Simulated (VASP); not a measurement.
# LuSb (Fm-3m) in VASP: notebook

Runs on LuSb. Level: PBEsol. Tasks: single point.

All numbers are computed with VASP 6.6.1; they aren't measurements. Logs are shortened: lines on timing, memory, paths and dates and some standing lists are left out, and cuts for length are marked.

### 1 The cell of the first run

The structure is cubic, space group Fm-3m (No. 225). The conventional cell has a = 6.119 Å, b = 6.119 Å, c = 6.119 Å, α = 90.00°, β = 90.00°, γ = 90.00°. Within 4.0 Å of Lu (site symmetry m-3m) lie 6 Sb at 3.06 Å. Sb (site symmetry m-3m) has 6 Lu at 3.06 Å within 4.0 Å.

### 2 Single point, PBEsol

File INCAR:

```
PREC = Accurate ; ENCUT = 520
EDIFF = 1E-7 ; ISMEAR = -1
SIGMA = 0.1 ; LREAL = False
LASPH = True ; NELM = 100
ALGO = Normal ; ISIF = 2
LWAVE = False ; LCHARG = True
GGA = PS ; LELF = True
LVHAR = True ; NBANDS = 22
```

File KPOINTS:

```
regular mesh
0
Gamma
  8 8 8
```

File POSCAR:

```
LuSb
1.0
    0.0000000000      3.0594596065      3.0594596065
    3.0594596065      0.0000000000      3.0594596065
    3.0594596065      3.0594596065      0.0000000000
Lu Sb
1 1
Direct
    0.0000000000      0.0000000000      0.0000000000
    0.5000000000      0.5000000000      0.5000000000
```

Potentials or basis: VASP PAW PBE potentials, release 64 (Lu, Sb).

The run is started by

```sh
cat potpaw_PBE.64/Lu/POTCAR potpaw_PBE.64/Sb/POTCAR > POTCAR
mpirun -np 1 vasp_std > vasp.out
```

OUTCAR:

```text
PREC = Accurate
   ENCUT = 520
   EDIFF = 1E-7
   ISMEAR = -1
   LREAL = False
   LASPH = True
   NELM = 100
   ISIF = 2
   GGA = PS

 ion  position               nearest neighbor table
   1  0.000  0.000  0.000-   2 3.06   2 3.06   2 3.06   2 3.06   2 3.06   2 3.06
   2  0.500  0.500  0.500-   1 3.06   1 3.06   1 3.06   1 3.06   1 3.06   1 3.06

  LATTYP: Found a face centered cubic cell.
 ALAT       =     6.1189192130

  Lattice vectors:

 A1 = (   0.0000000000,   3.0594596065,   3.0594596065)
 A2 = (   3.0594596065,   0.0000000000,   3.0594596065)
 A3 = (   3.0594596065,   3.0594596065,   0.0000000000)

Analysis of symmetry for initial positions (statically):
=====================================================================
 Subroutine PRICEL returns:
 Original cell was already a primitive cell.

 Routine SETGRP: Setting up the symmetry group for a
 face centered cubic supercell.

 Subroutine GETGRP returns: Found 48 space group operations
 (whereof 48 operations were pure point group operations)
 out of a pool of 48 trial point group operations.

The static configuration has the point symmetry O_h .

Analysis of symmetry for dynamics (positions and initial velocities):
=====================================================================
 Subroutine PRICEL returns:
 Original cell was already a primitive cell.

 Routine SETGRP: Setting up the symmetry group for a
 face centered cubic supercell.

 Subroutine GETGRP returns: Found 48 space group operations
 (whereof 48 operations were pure point group operations)
 out of a pool of 48 trial point group operations.

The dynamic configuration has the point symmetry O_h .

 Subroutine INISYM returns: Found 48 space group operations
 (whereof 48 operations are pure point group operations),
 and found     1 'primitive' translations

----------------------------------------------------------------------------------------

                                     Primitive cell

  volume of cell :      57.2749

  direct lattice vectors                    reciprocal lattice vectors
     0.000000000  3.059459606  3.059459606    -0.163427554  0.163427554  0.163427554
     3.059459606  0.000000000  3.059459606     0.163427554 -0.163427554  0.163427554
     3.059459606  3.059459606  0.000000000     0.163427554  0.163427554 -0.163427554

  length of vectors
     4.326729269  4.326729269  4.326729269     0.283064827  0.283064827  0.283064827

  position of ions in fractional coordinates (direct lattice)
     0.000000000  0.000000000  0.000000000
     0.500000000  0.500000000  0.500000000

  ion indices of the primitive-cell ions
   primitive index   ion index
                 1           1
                 2           2

----------------------------------------------------------------------------------------

 KPOINTS: regular mesh

Automatic generation of k-mesh.
 Grid dimensions read from file:
 generate k-points for:    8    8    8

 Generating k-lattice:

  Cartesian coordinates                     Fractional coordinates (reciprocal lattice)
    -0.020428444  0.020428444  0.020428444     0.125000000  0.000000000  0.000000000
     0.020428444 -0.020428444  0.020428444     0.000000000  0.125000000  0.000000000
     0.020428444  0.020428444 -0.020428444     0.000000000  0.000000000  0.125000000

  Length of vectors
     0.035383103  0.035383103  0.035383103

  Shift w.r.t. Gamma in fractional coordinates (k-lattice)
     0.000000000  0.000000000  0.000000000

 Subroutine IBZKPT returns following result:
 ===========================================

 Found     29 irreducible k-points:

 Following reciprocal coordinates:
            Coordinates               Weight
  0.000000  0.000000  0.000000      1.000000
  0.125000  0.000000  0.000000      8.000000
  0.250000  0.000000  0.000000      8.000000
  0.375000  0.000000  0.000000      8.000000
  0.500000  0.000000  0.000000      4.000000
  0.125000  0.125000  0.000000      6.000000
[... 16 lines left out ...]
  0.500000  0.250000  0.125000     48.000000
 -0.375000  0.250000  0.125000     24.000000
 [... further k-points ...]
   k-points           NKPTS =     29   k-points in BZ     NKDIM =     29   number of bands    NBANDS=     22
   number of dos      NEDOS =    301   number of ions     NIONS =      2
   total plane-waves  NPLWV =  32768
   dimension x,y,z NGX =    32 NGY =   32 NGZ =   32
   dimension x,y,z NGXF=    64 NGYF=   64 NGZF=   64
   ions per type =               1   1
   NGX,Y,Z   is equivalent  to a cutoff of  12.30, 12.30, 12.30 a.u.
   NGXF,Y,Z  is equivalent  to a cutoff of  24.59, 24.59, 24.59 a.u.
 SYSTEM =  unknown system
   PREC   = accura    normal or accurate (medium, high low for compatibility)
   ISTART =      0    job   : 0-new  1-cont  2-samecut
   ICHARG =      2    charge: 1-file 2-atom 10-const
   ISPIN  =      1    spin polarized calculation?
   LNONCOLLINEAR =      F non collinear calculations
   LSORBIT =      F    spin-orbit coupling
   LASPH  =      T    aspherical Exc in radial PAW
   ENCUT  =  520.0 eV  38.22 Ry    6.18 a.u.   8.04  8.04  8.04*2*pi/ulx,y,z
   NELM   =    100;   NELMIN=  2; NELMDL= -5     # of ELM steps
   EDIFF  = 0.1E-06   stopping-criterion for ELM
   LREAL  =      F    real-space projection
   EDIFFG = 0.1E-05   stopping-criterion for IOM
   NSW    =      0    number of steps for IOM
   IBRION =     -1    ionic relax: 0-MD 1-quasi-New 2-CG
   NFREE  =      0    steps in history (QN), initial steepest desc. (CG)
   ISIF   =      2    stress and relaxation
   ISYM   =      2    0-nonsym 1-usesym 2-fastsym
   POTIM  = 0.5000    time-step for ionic-motion
   TEBEG  =    0.0;   TEEND  =   0.0 temperature during run
   PSTRESS=    0.0 pullay stress
   NELECT =      30.0000    total number of electrons
   NUPDOWN=      -1.0000    fix difference up-down
   EMIN   =  10.00;   EMAX   =-10.00  energy-range for DOS
   EFERMI =   0.00;   METHOD = LEGACY
   ISMEAR =    -1;   SIGMA  =   0.10  broadening in eV -4-tet -1-fermi 0-gaus
   EFERMI_NEDOS =   21; number of points for ismear=-14 and -15
   IALGO  =     38    algorithm
   IMIX   =      4    mixing-type and parameters
     AMIX     =   0.40;   BMIX     =  1.00
     AMIX_MAG =   1.60;   BMIX_MAG =  1.00
  volume/ion in A,a.u.               =      28.64       193.25
  Fermi-wavevector in a.u.,A,eV,Ry     =   1.319655  2.493787 23.694414  1.741490
  Thomas-Fermi vector in A             =   2.449538
   LORBIT       =      0    0 simple, 1 ext, 2 COOP (PROOUT), +10 PAW based schemes
   GGA     = PS    functional components
   LHFCALC =     F    Hartree Fock is set to
   AEXX    =    0.0000 exact exchange contribution
   IVDW    =     0    specifies the selected vdW correction
   LEPSILON=     F    determine dielectric tensor
   LRPA    =     F    only Hartree local field effects (RPA)
 non-spin polarized calculation
  energy-cutoff  :      520.00
  volume of cell :       57.27
 maximum number of plane-waves:      1572
   NGX = 17   NGY = 17   NGZ = 17

 number of electron      30.0000011 magnetization

 Free energy of the ion-electron system (eV)
  ---------------------------------------------------
  ext. energy  EPLUGINS =         0.00000000
  ---------------------------------------------------
  free energy    TOTEN  =       -11.51839679 eV

  energy without entropy =      -11.50630876  energy(sigma->0) =      -11.51235277

 E-fermi :   4.6479     XC(G=0): -10.3234

 val. band max:        4.6097094784   @ k =   0.1250   0.1250   0.0000
 cond. band min:       4.8492426592   @ k =   0.2500   0.2500   0.0000
 fundamental gap:      0.2395331809
 Fermi energy:         4.6479320359

 k-point     1 :       0.0000    0.0000    0.0000
  band No.  band energies     occupation
      1     -52.0101      2.00000
      2     -22.6452      2.00000
      3     -22.6452      2.00000
      4     -22.6452      2.00000
      5      -5.6636      2.00000
      6      -0.7044      2.00000
[... 14 lines left out ...]
     21       8.0126      0.00000
     22      11.3410      0.00000

 k-point     2 :       0.1250    0.0000    0.0000
  band No.  band energies     occupation
      1     -52.0100      2.00000
      2     -22.6534      2.00000
      3     -22.6456      2.00000
      4     -22.6456      2.00000
      5      -5.4883      2.00000
      6      -0.7057      2.00000
[... 14 lines left out ...]
     21       9.2133      0.00000
     22      11.8422      0.00000

 k-point     3 :       0.2500    0.0000    0.0000
  band No.  band energies     occupation
      1     -52.0096      2.00000
      2     -22.6729      2.00000
      3     -22.6466      2.00000
      4     -22.6466      2.00000
      5      -5.0007      2.00000
      6      -0.7065      2.00000
[... 14 lines left out ...]
     21      10.4852      0.00000
     22      12.1656      0.00000

 k-point     4 :       0.3750    0.0000    0.0000
  band No.  band energies     occupation
      1     -52.0093      2.00000
      2     -22.6922      2.00000
      3     -22.6476      2.00000
      4     -22.6476      2.00000
      5      -4.3579      2.00000
      6      -0.6947      2.00000
[... 14 lines left out ...]
     21      10.4541      0.00000
     22      12.2151      0.00000

 k-point     5 :       0.5000    0.0000    0.0000
  band No.  band energies     occupation
      1     -52.0091      2.00000
      2     -22.7002      2.00000
      3     -22.6480      2.00000
      4     -22.6480      2.00000
      5      -3.9990      2.00000
      6      -0.6839      2.00000
[... 14 lines left out ...]
     21      10.4705      0.00000
     22      12.2945      0.00000

 k-point     6 :       0.1250    0.1250    0.0000
  band No.  band energies     occupation
      1     -52.0099      2.00000
      2     -22.6517      2.00000
      3     -22.6480      2.00000
      4     -22.6480      2.00000
      5      -5.4361      2.00000
      6      -0.7013      2.00000
[... 14 lines left out ...]
     21      10.0089      0.00000
     22      12.0295      0.00000

 k-point     7 :       0.2500    0.1250    0.0000
  band No.  band energies     occupation
      1     -52.0096      2.00000
      2     -22.6664      2.00000
      3     -22.6504      2.00000
      4     -22.6485      2.00000
      5      -5.0716      2.00000
      6      -0.7023      2.00000
[... 324 lines left out ...]
      6      -0.6952      2.00000
[... 14 lines left out ...]
     21      10.3038      0.00000
     22      13.3363      0.00000

 k-point    21 :       0.5000    0.5000    0.0000
  band No.  band energies     occupation
      1     -52.0087      2.00000
      2     -22.6917      2.00000
      3     -22.6644      2.00000
      4     -22.6644      2.00000
      5      -4.1958      2.00000
      6      -0.6958      2.00000
[... 14 lines left out ...]
     21       9.9422      0.00000
     22      15.0043      0.00000

 k-point    22 :       0.3750    0.2500    0.1250
  band No.  band energies     occupation
      1     -52.0093      2.00000
      2     -22.6757      2.00000
      3     -22.6581      2.00000
      4     -22.6492      2.00000
      5      -4.6866      2.00000
      6      -0.6956      2.00000
[... 14 lines left out ...]
     21      10.4783      0.00000
     22      12.4855      0.00000

 k-point    23 :       0.5000    0.2500    0.1250
  band No.  band energies     occupation
      1     -52.0090      2.00000
      2     -22.6866      2.00000
      3     -22.6624      2.00000
      4     -22.6516      2.00000
      5      -4.2199      2.00000
      6      -0.6924      2.00000
[... 14 lines left out ...]
     21      10.6422      0.00000
     22      12.2136      0.00000

 k-point    24 :      -0.3750    0.2500    0.1250
  band No.  band energies     occupation
      1     -52.0089      2.00000
      2     -22.6916      2.00000
      3     -22.6630      2.00000
      4     -22.6534      2.00000
      5      -3.9882      2.00000
      6      -0.6925      2.00000
[... 14 lines left out ...]
     21      10.2453      0.00000
     22      12.8873      0.00000

 [... further k-points ...]

------------------------ aborting loop because EDIFF is reached ----------------------------------------

  FORCE on cell =-STRESS in cart. coord.  units (eV):
  Direction    XX          YY          ZZ          XY          YZ          ZX
  --------------------------------------------------------------------------------------
  -------------------------------------------------------------------------------------
  Total       -1.2227527     -1.2227527     -1.2227527      0.0000000      0.0000000      0.0000000
  in kB      -34.2046409    -34.2046409    -34.2046409      0.0000000      0.0000000      0.0000000
  external PRESSURE =     -34.2046409 kB  Pullay stress =       0.0000000 kB

 VOLUME and BASIS-vectors are now :
 -----------------------------------------------------------------------------
  energy-cutoff  :      520.00
  volume of cell :       57.27
      direct lattice vectors                 reciprocal lattice vectors
     0.000000000  3.059459606  3.059459606    -0.163427554  0.163427554  0.163427554
     3.059459606  0.000000000  3.059459606     0.163427554 -0.163427554  0.163427554
     3.059459606  3.059459606  0.000000000     0.163427554  0.163427554 -0.163427554

 POSITION                                       TOTAL-FORCE (eV/Angst)
 -----------------------------------------------------------------------------------
      0.00000      0.00000      0.00000         0.000000      0.000000      0.000000
      3.05946      3.05946      3.05946         0.000000     -0.000000     -0.000000
 -----------------------------------------------------------------------------------
    total drift:                                0.000000     -0.000000     -0.000000

  FREE ENERGIE OF THE ION-ELECTRON SYSTEM (eV)
  ---------------------------------------------------
  free  energy   TOTEN  =       -11.5183967872 eV

  energy  without entropy=      -11.5063087608  energy(sigma->0) =      -11.51235277
```

Run time: 18 s. Hardware: 1 thread of Intel Xeon 6975P-C (Granite Rapids), shared host; peak memory 0.2 GiB.

What came out:

```
Free energy            : -11.5184 eV
Pressure               : -3.4 GPa
Band gap on the k mesh : zero (bands 15 and 16 overlap by 1.27 eV)
```

Caveat: the cell stands under tension; the PAW data sets were made with another functional, which shifts forces and pressure a little; spin-orbit coupling is left out, which moves the levels of the heavy elements.

### 3 Single point, PBEsol

This run uses another cell than the first one, of 29.20 Å³/atom.

File INCAR:

```
PREC = Accurate
ENCUT = 520
EDIFF = 1E-6
ISMEAR = -1
SIGMA = 0.1
LREAL = False
LASPH = True
NELM = 60
ALGO = Normal
ISIF = 2
LWAVE = False
LCHARG = False
GGA = PS
NBANDS = 22
```

File KPOINTS:

```
Automatic mesh
0
Gamma
  8 8 8
```

File POSCAR:

```
LuSb
1.0
    0.0000000000      3.0793267840      3.0793267840
    3.0793267840      0.0000000000      3.0793267840
    3.0793267840      3.0793267840      0.0000000000
Lu Sb
1 1
Direct
    0.0000000000      0.0000000000      0.0000000000
    0.5000000000      0.5000000000      0.5000000000
```

Potentials or basis: VASP PAW PBE potentials, release 64 (Lu, Sb).

The run is started by

```sh
cat potpaw_PBE.64/Lu/POTCAR potpaw_PBE.64/Sb/POTCAR > POTCAR
mpirun -np 1 vasp_std > vasp.out
```

It took 16 s on 1 thread of Intel Xeon 6975P-C (Granite Rapids), shared host; peak memory 0.2 GiB.

Results (log left out):

```yaml
Free_energy: -11.4911 eV
Pressure: -4.4 GPa
Band_gap_on_the_k_mesh: zero (bands 15 and 16 overlap by 1.19 eV)
```

Levels at points of the mesh, in eV from the Fermi level:
| k point | band 13 | band 14 | band 15 | band 16 | band 17 | band 18 |
| --- | --- | --- | --- | --- | --- | --- |
| (0.00, 0.00, 0.00) | 0.75 | 0.75 | 0.75 | 1.19 | 1.19 | 1.19 |
| (0.50, 0.00, 0.00) | -4.76 | -1.77 | -1.77 | 2.98 | 3.13 | 3.13 |
| (0.50, 0.50, 0.00) | -3.26 | -0.92 | -0.92 | -0.43 | 1.41 | 2.76 |

Caveat: the cell stands under tension; the PAW data sets were made with another functional, which shifts forces and pressure a little; spin-orbit coupling is left out, which moves the levels of the heavy elements.

### 4 Single point, PBEsol

This run uses another cell than the first one, of 29.76 Å³/atom.

File INCAR:

```
ALGO     = Normal         # electronic algorithm
EDIFF    = 1E-6           # SCF threshold, eV
ENCUT    = 520            # plane-wave cutoff, eV
GGA      = PS             # functional
ISIF     = 2              # what is computed and relaxed
ISMEAR   = -1             # smearing method
LASPH    = True           # aspherical terms in the spheres
LCHARG   = False          # write CHGCAR
LREAL    = False          # projectors in reciprocal space
LWAVE    = False          # write WAVECAR
NBANDS   = 22             # bands
NELM     = 60             # most SCF steps
PREC     = Accurate       # precision mode
SIGMA    = 0.1            # smearing width, eV
```

File KPOINTS:

```
k-points
0
Gamma
  8 8 8
```

File POSCAR:

```
LuSb
1.0
    0.0000000000      3.0989408592      3.0989408592
    3.0989408592      0.0000000000      3.0989408592
    3.0989408592      3.0989408592      0.0000000000
Lu Sb
1 1
Direct
    0.0000000000      0.0000000000      0.0000000000
    0.5000000000      0.5000000000      0.5000000000
```

The run is started by

```sh
cat potpaw_PBE.64/Lu/POTCAR potpaw_PBE.64/Sb/POTCAR > POTCAR
mpirun -np 1 vasp_std > vasp.out
```

Wall time 23 s (1 thread of Intel Xeon 6975P-C (Granite Rapids), shared host); peak memory 0.23 GiB.

Results (log left out):

* Free energy: -11.4573 eV
* Pressure: -5.3 GPa
* Band gap on the k mesh: zero (bands 15 and 16 overlap by 1.10 eV)

Levels at points of the mesh, in eV from the Fermi level:
```csv
k point,band 13,band 14,band 15,band 16,band 17,band 18
"(0.00, 0.00, 0.00)",0.71,0.71,0.71,1.19,1.19,1.19
"(0.50, 0.00, 0.00)",-4.69,-1.74,-1.74,2.92,3.08,3.08
"(0.50, 0.50, 0.00)",-3.22,-0.93,-0.93,-0.39,1.33,2.72
```

Caveat: the cell stands under tension; the PAW data sets were made with another functional, which shifts forces and pressure a little; spin-orbit coupling is left out, which moves the levels of the heavy elements.

### 5 Summary

| cell | gap on the mesh (eV) | pressure (GPa) |
| --- | --- | --- |
| a = 4.327 Å, angles 60.0°, 2 atoms | none | -3.4 |
| a = 4.355 Å, angles 60.0°, 2 atoms | none | -4.4 |
| a = 4.383 Å, angles 60.0°, 2 atoms | none | -5.3 |

Alike in all rows: task single point; level PBEsol; potentials or basis VASP PAW PBE potentials, release 64 (Lu, Sb); no spin polarisation; k mesh 8 × 8 × 8; cutoff (eV) 520; smearing fermi-dirac 0.1 eV.

Caveats: the cell stands under tension; the PAW data sets were made with another functional, which shifts forces and pressure a little; spin-orbit coupling is left out, which moves the levels of the heavy elements.

Absolute energies hang on the potentials; compare differences alone.
